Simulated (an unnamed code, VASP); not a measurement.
# Cross-check of ZrSe3 between VASP and the unnamed code

One calculation is typed for both programs; each brings its own data sets. How far apart do they land? The cell is taken from a series of runs on this material, whose earlier steps may have relaxed, scaled, displaced or heated it; both programs get it as it stands.

Main program and level: unnamed code; plane waves, with VASP 6.6.1 beside it; HSE06, spin-orbit coupling.

### Step 1. Starting point

Symmetry: P2_1/m, No. 11, monoclinic system. Conventional cell: a = 5.411 Å, b = 3.749 Å, c = 9.444 Å, α = 90.00°, β = 97.48°, γ = 90.00°. Nearest to Zr lie 8 Se at 2.72 to 2.87 Å. Nearest to Se lie 4 Zr at 2.72 to 2.87 Å. Nearest to Se lie 1 Se at 2.34 Å and 2 Zr at 2.73 Å. Nearest to Se lie 1 Se at 2.34 Å and 2 Zr at 2.74 Å. Farther neighbours and most contacts between anions are not listed.

Structure file:

```xyz
8
Lattice="5.4109 0.0000 0.0000 0.0000 3.7488 0.0000 -1.2294 0.0000 9.3636" Properties=species:S:1:pos:R:3 pbc="T T T"
Zr    0.7356    0.9372    6.1425
Zr    3.4459    2.8116    3.2211
Se    3.4420    0.9372    5.1875
Se    0.7395    2.8116    4.1762
Se    2.2535    0.9372    1.6293
Se    1.9280    2.8116    7.7344
Se    4.5971    0.9372    1.5825
Se   -0.4156    2.8116    7.7812
```

### Step 2. VASP: single point, HSE06, spin-orbit coupling

With cell and atoms fixed, the geometry can't cause a difference; cores, projectors, grids and the points listed under the comparison can.

Lines of VASP's logs that name or quote its potential files are left out.

The run reads the wave functions of an earlier VASP run, which isn't shown here.

Input file INCAR:

```
SYSTEM = ZrSe3
PREC = Accurate
ENCUT = 400
EDIFF = 1E-06
NELM = 100
ISMEAR = -1
SIGMA = 0.02
LREAL = .FALSE.
ALGO = Normal
LHFCALC = .TRUE.
AEXX = 0.25
GGA = PE
HFSCREEN = 0.208
LASPH = .TRUE.
LNONCOLLINEAR = .TRUE.
MAGMOM = 0 0 0 0 0 0 0 0 0 0 0 0 0 0 0 0 0 0 0 0 0 0 0 0
NBANDS = 76
GGA_COMPAT = .FALSE.
LSORBIT = .TRUE.
LMAXMIX = 4
PRECFOCK = Fast
LORBIT = 11
LWAVE = .FALSE.
LCHARG = .FALSE.
KPAR = 2
NCORE = 8
ISIF = 2
```

Input file POSCAR:

```
ZrSe3
1.0
    5.4109000000      0.0000000000      0.0000000000
    0.0000000000      3.7488000000      0.0000000000
   -1.2294209091      0.0000000000      9.3636349901
Zr Se
2 6
Direct
    0.2850000000      0.2500000000      0.6560000000
    0.7150000000      0.7500000000      0.3440000000
    0.7620000000      0.2500000000      0.5540000000
    0.2380000000      0.7500000000      0.4460000000
    0.4560000000      0.2500000000      0.1740000000
    0.5440000000      0.7500000000      0.8260000000
    0.8880000000      0.2500000000      0.1690000000
    0.1120000000      0.7500000000      0.8310000000
```

Input file KPOINTS:

```
Automatic mesh
0
Gamma
2 4 2
0 0 0
```

The projector-augmented-wave data sets are Zr_sv and Se (PBE family, release 64).

Command:

```
$ mpirun -np 16 vasp_ncl
```

Numbers of over 12 decimals in the logs are rounded to 6 here.

The log of the run:

```text
[banner, memory and clock lines left out]
running   16 mpi-ranks, on    1 nodes
 distrk:  each k-point on    8 cores,    2 groups
 distr:  one band on    8 cores,    1 groups

 POSCAR found type information on POSCAR ZrSe
 POSCAR found :  2 types and       8 ions
 LDA part: xc-table for (Slater+PW92), standard interpolation
 found WAVECAR, reading the header
 POSCAR, INCAR and KPOINTS ok, starting setup
 FFT: planning ... GRIDC
 FFT: planning ... GRID_SOFT
 FFT: planning ... GRID
 reading WAVECAR
 the WAVECAR file was read successfully
 initial charge from wavefunction
 entering main loop
       N       E                     dE             d eps       ncg     rms          rms(c)
DAV:   1    -0.559163178074E+02   -0.55916E+02   -0.21432E+00  2008   0.750E+00    0.440E+00
DAV:   2    -0.558730224301E+02    0.43295E-01   -0.13649E-01  1916   0.216E+00    0.281E+00
DAV:   3    -0.558613550591E+02    0.11667E-01   -0.74163E-02  2052   0.126E+00    0.154E+00
DAV:   4    -0.558629727418E+02   -0.16177E-02   -0.11102E-02  2384   0.375E-01    0.853E-01
DAV:   5    -0.558616242499E+02    0.13485E-02   -0.23948E-03  2048   0.253E-01    0.450E-01
DAV:   6    -0.558616181559E+02    0.60940E-05   -0.10177E-03  2204   0.129E-01    0.232E-01
DAV:   7    -0.558615739672E+02    0.44189E-04   -0.74145E-05  2248   0.436E-02    0.127E-01
DAV:   8    -0.558615566538E+02    0.17313E-04   -0.39432E-05  2076   0.314E-02    0.670E-02
DAV:   9    -0.558615566361E+02    0.17743E-07   -0.92795E-06  2076   0.135E-02
   1 F= -.55861557E+02 E0= -.55861557E+02  d E =-.357222E-12  mag=    -0.0000     0.0000     0.0000
```

OUTCAR, selected parts (step 2):

```text
ion  position               nearest neighbor table
   1  0.285  0.250  0.656-   4 2.72   4 2.72   6 2.73   6 2.73   8 2.74   8 2.74   3 2.87   3 2.87

  LATTYP: Found a simple monoclinic cell.
 ALAT       =     5.4109000000
 B/A-ratio  =     0.6928237447
 C/A-ratio  =     1.7453658356
 COS(beta)  =    -0.1301801047

 Subroutine GETGRP returns: Found  4 space group operations
 (whereof  2 operations were pure point group operations)

The static configuration has the point symmetry S_2 .
 The point group associated with its full space group is C_2h.

 Found     12 irreducible k-points:

   k-points           NKPTS =     12   k-points in BZ     NKDIM =     16   number of bands    NBANDS=     76

   dimension x,y,z NGX =    36 NGY =   24 NGZ =   64
   dimension x,y,z NGXF=    72 NGYF=   48 NGZF=  128

   ENCUT  =  400.0 eV  29.40 Ry    5.42 a.u.   8.82  6.11 15.40*2*pi/ulx,y,z

   NELECT =      60.0000    total number of electrons

 k-points in reciprocal lattice and weights: Automatic mesh
   0.00000000  0.00000000  0.00000000       0.062
   0.50000000  0.00000000  0.00000000       0.062
   0.00000000  0.25000000  0.00000000       0.125
   0.50000000  0.25000000  0.00000000       0.125
   0.00000000  0.50000000  0.00000000       0.062
   0.50000000  0.50000000  0.00000000       0.062
   0.00000000  0.00000000  0.50000000       0.062
   0.50000000  0.00000000  0.50000000       0.062
   0.00000000  0.25000000  0.50000000       0.125
   0.50000000  0.25000000  0.50000000       0.125
   0.00000000  0.50000000  0.50000000       0.062
   0.50000000  0.50000000  0.50000000       0.062

  exchange ACFDT corr.  =         0.00000000  see jH, gK, PRB 81, 115126

 average (electrostatic) potential at core
       1 -74.7324       2 -74.7324       3 -49.1382       4 -49.1382       5 -49.9566
       6 -49.9566       7 -49.9389       8 -49.9389

 E-fermi :   4.8617

 k-point     1 :       0.0000    0.0000    0.0000
  band No.  band energies     occupation
    ...
     56       3.6593      1.00000
     57       4.1156      1.00000
     58       4.1156      1.00000
     59       4.3209      1.00000
     60       4.3209      1.00000
     61       5.7101      0.00000
     62       5.7101      0.00000
     63       6.1840      0.00000
     64       6.1840      0.00000
     65       7.7967      0.00000
    ...

 k-point     2 :       0.5000    0.0000    0.0000
  band No.  band energies     occupation
    ...
     56       3.6679      1.00000
     57       3.8607      1.00000
     58       3.8607      1.00000
     59       3.9831      1.00000
     60       3.9831      1.00000
     61       5.3925      0.00000
     62       5.3925      0.00000
     63       5.7496      0.00000
     64       5.7496      0.00000
     65       6.2579      0.00000
    ...

 k-point     3 :       0.0000    0.2500    0.0000
  band No.  band energies     occupation
    ...
     56       2.9513      1.00000
     57       3.1901      1.00000
     58       3.1901      1.00000
     59       3.3176      1.00000
     60       3.3176      1.00000
     61       6.9578      0.00000
     62       6.9578      0.00000
     63       7.2143      0.00000
     64       7.2143      0.00000
     65       7.9323      0.00000
    ...

  Total        3.2379598      1.3781298      1.1170797      0.0000000      0.0000000      0.0295288
  in kB       27.3134010     11.6250400      9.4229848      0.0000000      0.0000000      0.2490863
  external PRESSURE =      16.1204753 kB  Pullay stress =       0.0000000 kB

  energy-cutoff  :      400.00
  volume of cell :      189.94
      direct lattice vectors                 reciprocal lattice vectors
     5.410900000  0.000000000  0.000000000     0.184812138  0.000000000  0.024265353
     0.000000000  3.748800000  0.000000000     0.000000000  0.266752027  0.000000000
    -1.229420909  0.000000000  9.363634990     0.000000000  0.000000000  0.106796132

 POSITION                                       TOTAL-FORCE (eV/Angst)
 -----------------------------------------------------------------------------------
      0.73561      0.93720      6.14254         0.002149      0.000000      0.269523
      3.44587      2.81160      3.22109        -0.002149      0.000000     -0.269523
      3.44201      0.93720      5.18745         0.029192     -0.000000      0.208170
      0.73947      2.81160      4.17618        -0.029192      0.000000     -0.208170
      2.25345      0.93720      1.62927         0.790695      0.000000      0.156889
      1.92803      2.81160      7.73436        -0.790695     -0.000000     -0.156889
      4.59711      0.93720      1.58245        -0.783567      0.000000      0.139094
     -0.41563      2.81160      7.78118         0.783567      0.000000     -0.139094
 -----------------------------------------------------------------------------------
    total drift:                                0.000001      0.000002      0.000003

  FREE ENERGIE OF THE ION-ELECTRON SYSTEM (eV)
  ---------------------------------------------------
  free  energy   TOTEN  =       -55.8615566361 eV

  energy  without entropy=      -55.8615566361  energy(sigma->0) =      -55.86155664

 Spin-Orbit-Coupling matrix elements
 Ion:    1  E_soc:     -0.1386973
 Ion:    2  E_soc:     -0.1386973
 Ion:    3  E_soc:     -0.0359646
 Ion:    4  E_soc:     -0.0359645
 Ion:    5  E_soc:     -0.0398481
 Ion:    6  E_soc:     -0.0398482
 Ion:    7  E_soc:     -0.0401136
 Ion:    8  E_soc:     -0.0401138

 total charge
# of ion       s       p       d       tot
------------------------------------------
    1        2.146   6.001   1.442   9.590
    2        2.146   6.001   1.442   9.590
    3        1.453   2.491   0.030   3.974
    4        1.453   2.491   0.030   3.974
    5        1.499   2.351   0.051   3.902
    6        1.499   2.351   0.051   3.902
    7        1.500   2.345   0.051   3.896
    8        1.500   2.345   0.051   3.896
--------------------------------------------------
tot         13.196  26.379   3.149  42.724

 magnetization (x)
# of ion       s       p       d       tot
------------------------------------------
    1        0.000   0.000   0.000   0.000
    2        0.000   0.000   0.000   0.000
    3        0.000   0.000   0.000   0.000
    4        0.000   0.000   0.000   0.000
    5        0.000   0.000   0.000   0.000
    6        0.000   0.000   0.000   0.000
    7        0.000   0.000   0.000   0.000
    8        0.000   0.000   0.000   0.000
--------------------------------------------------
tot          0.000   0.000   0.000   0.000

 magnetization (y)
# of ion       s       p       d       tot
------------------------------------------
    1        0.000   0.000   0.000   0.000
    2        0.000   0.000   0.000   0.000
    3       -0.000   0.000  -0.000   0.000
    4       -0.000   0.000  -0.000   0.000
    5       -0.000  -0.000   0.000  -0.000
    6       -0.000  -0.000   0.000  -0.000
    7       -0.000  -0.000   0.000  -0.000
    8       -0.000  -0.000   0.000  -0.000
--------------------------------------------------
tot          0.000  -0.000   0.000  -0.000

 magnetization (z)
# of ion       s       p       d       tot
------------------------------------------
    1        0.000  -0.000   0.000  -0.000
    2        0.000  -0.000   0.000  -0.000
    3        0.000   0.000   0.000   0.000
    4        0.000   0.000   0.000   0.000
    5        0.000   0.000   0.000   0.000
    6        0.000   0.000   0.000   0.000
    7        0.000   0.000   0.000   0.000
    8        0.000   0.000   0.000   0.000
--------------------------------------------------
tot          0.000  -0.000   0.000  -0.000

[... 3 further parts left out ...]
```

The k-mesh is coarse for exact exchange; levels may shift by about 0.1 eV on a finer one.

(Part 1 of 2 ends here.)

[Lines on the potential files, build, host, timing and source positions are cut from VASP's logs without a mark.]

[Logs are printed without paths, hosts, clocks, repeated set-up lines and the standing remarks that a program may print on its own settings, such as how far it seeks lower states.]

[Hosts, paths, dates, database ids (printed as entryN), source tags and the programs' standing remarks are cut or masked in the printed files.]

[VASP runs that did not converge can be left out without a line of their own.]
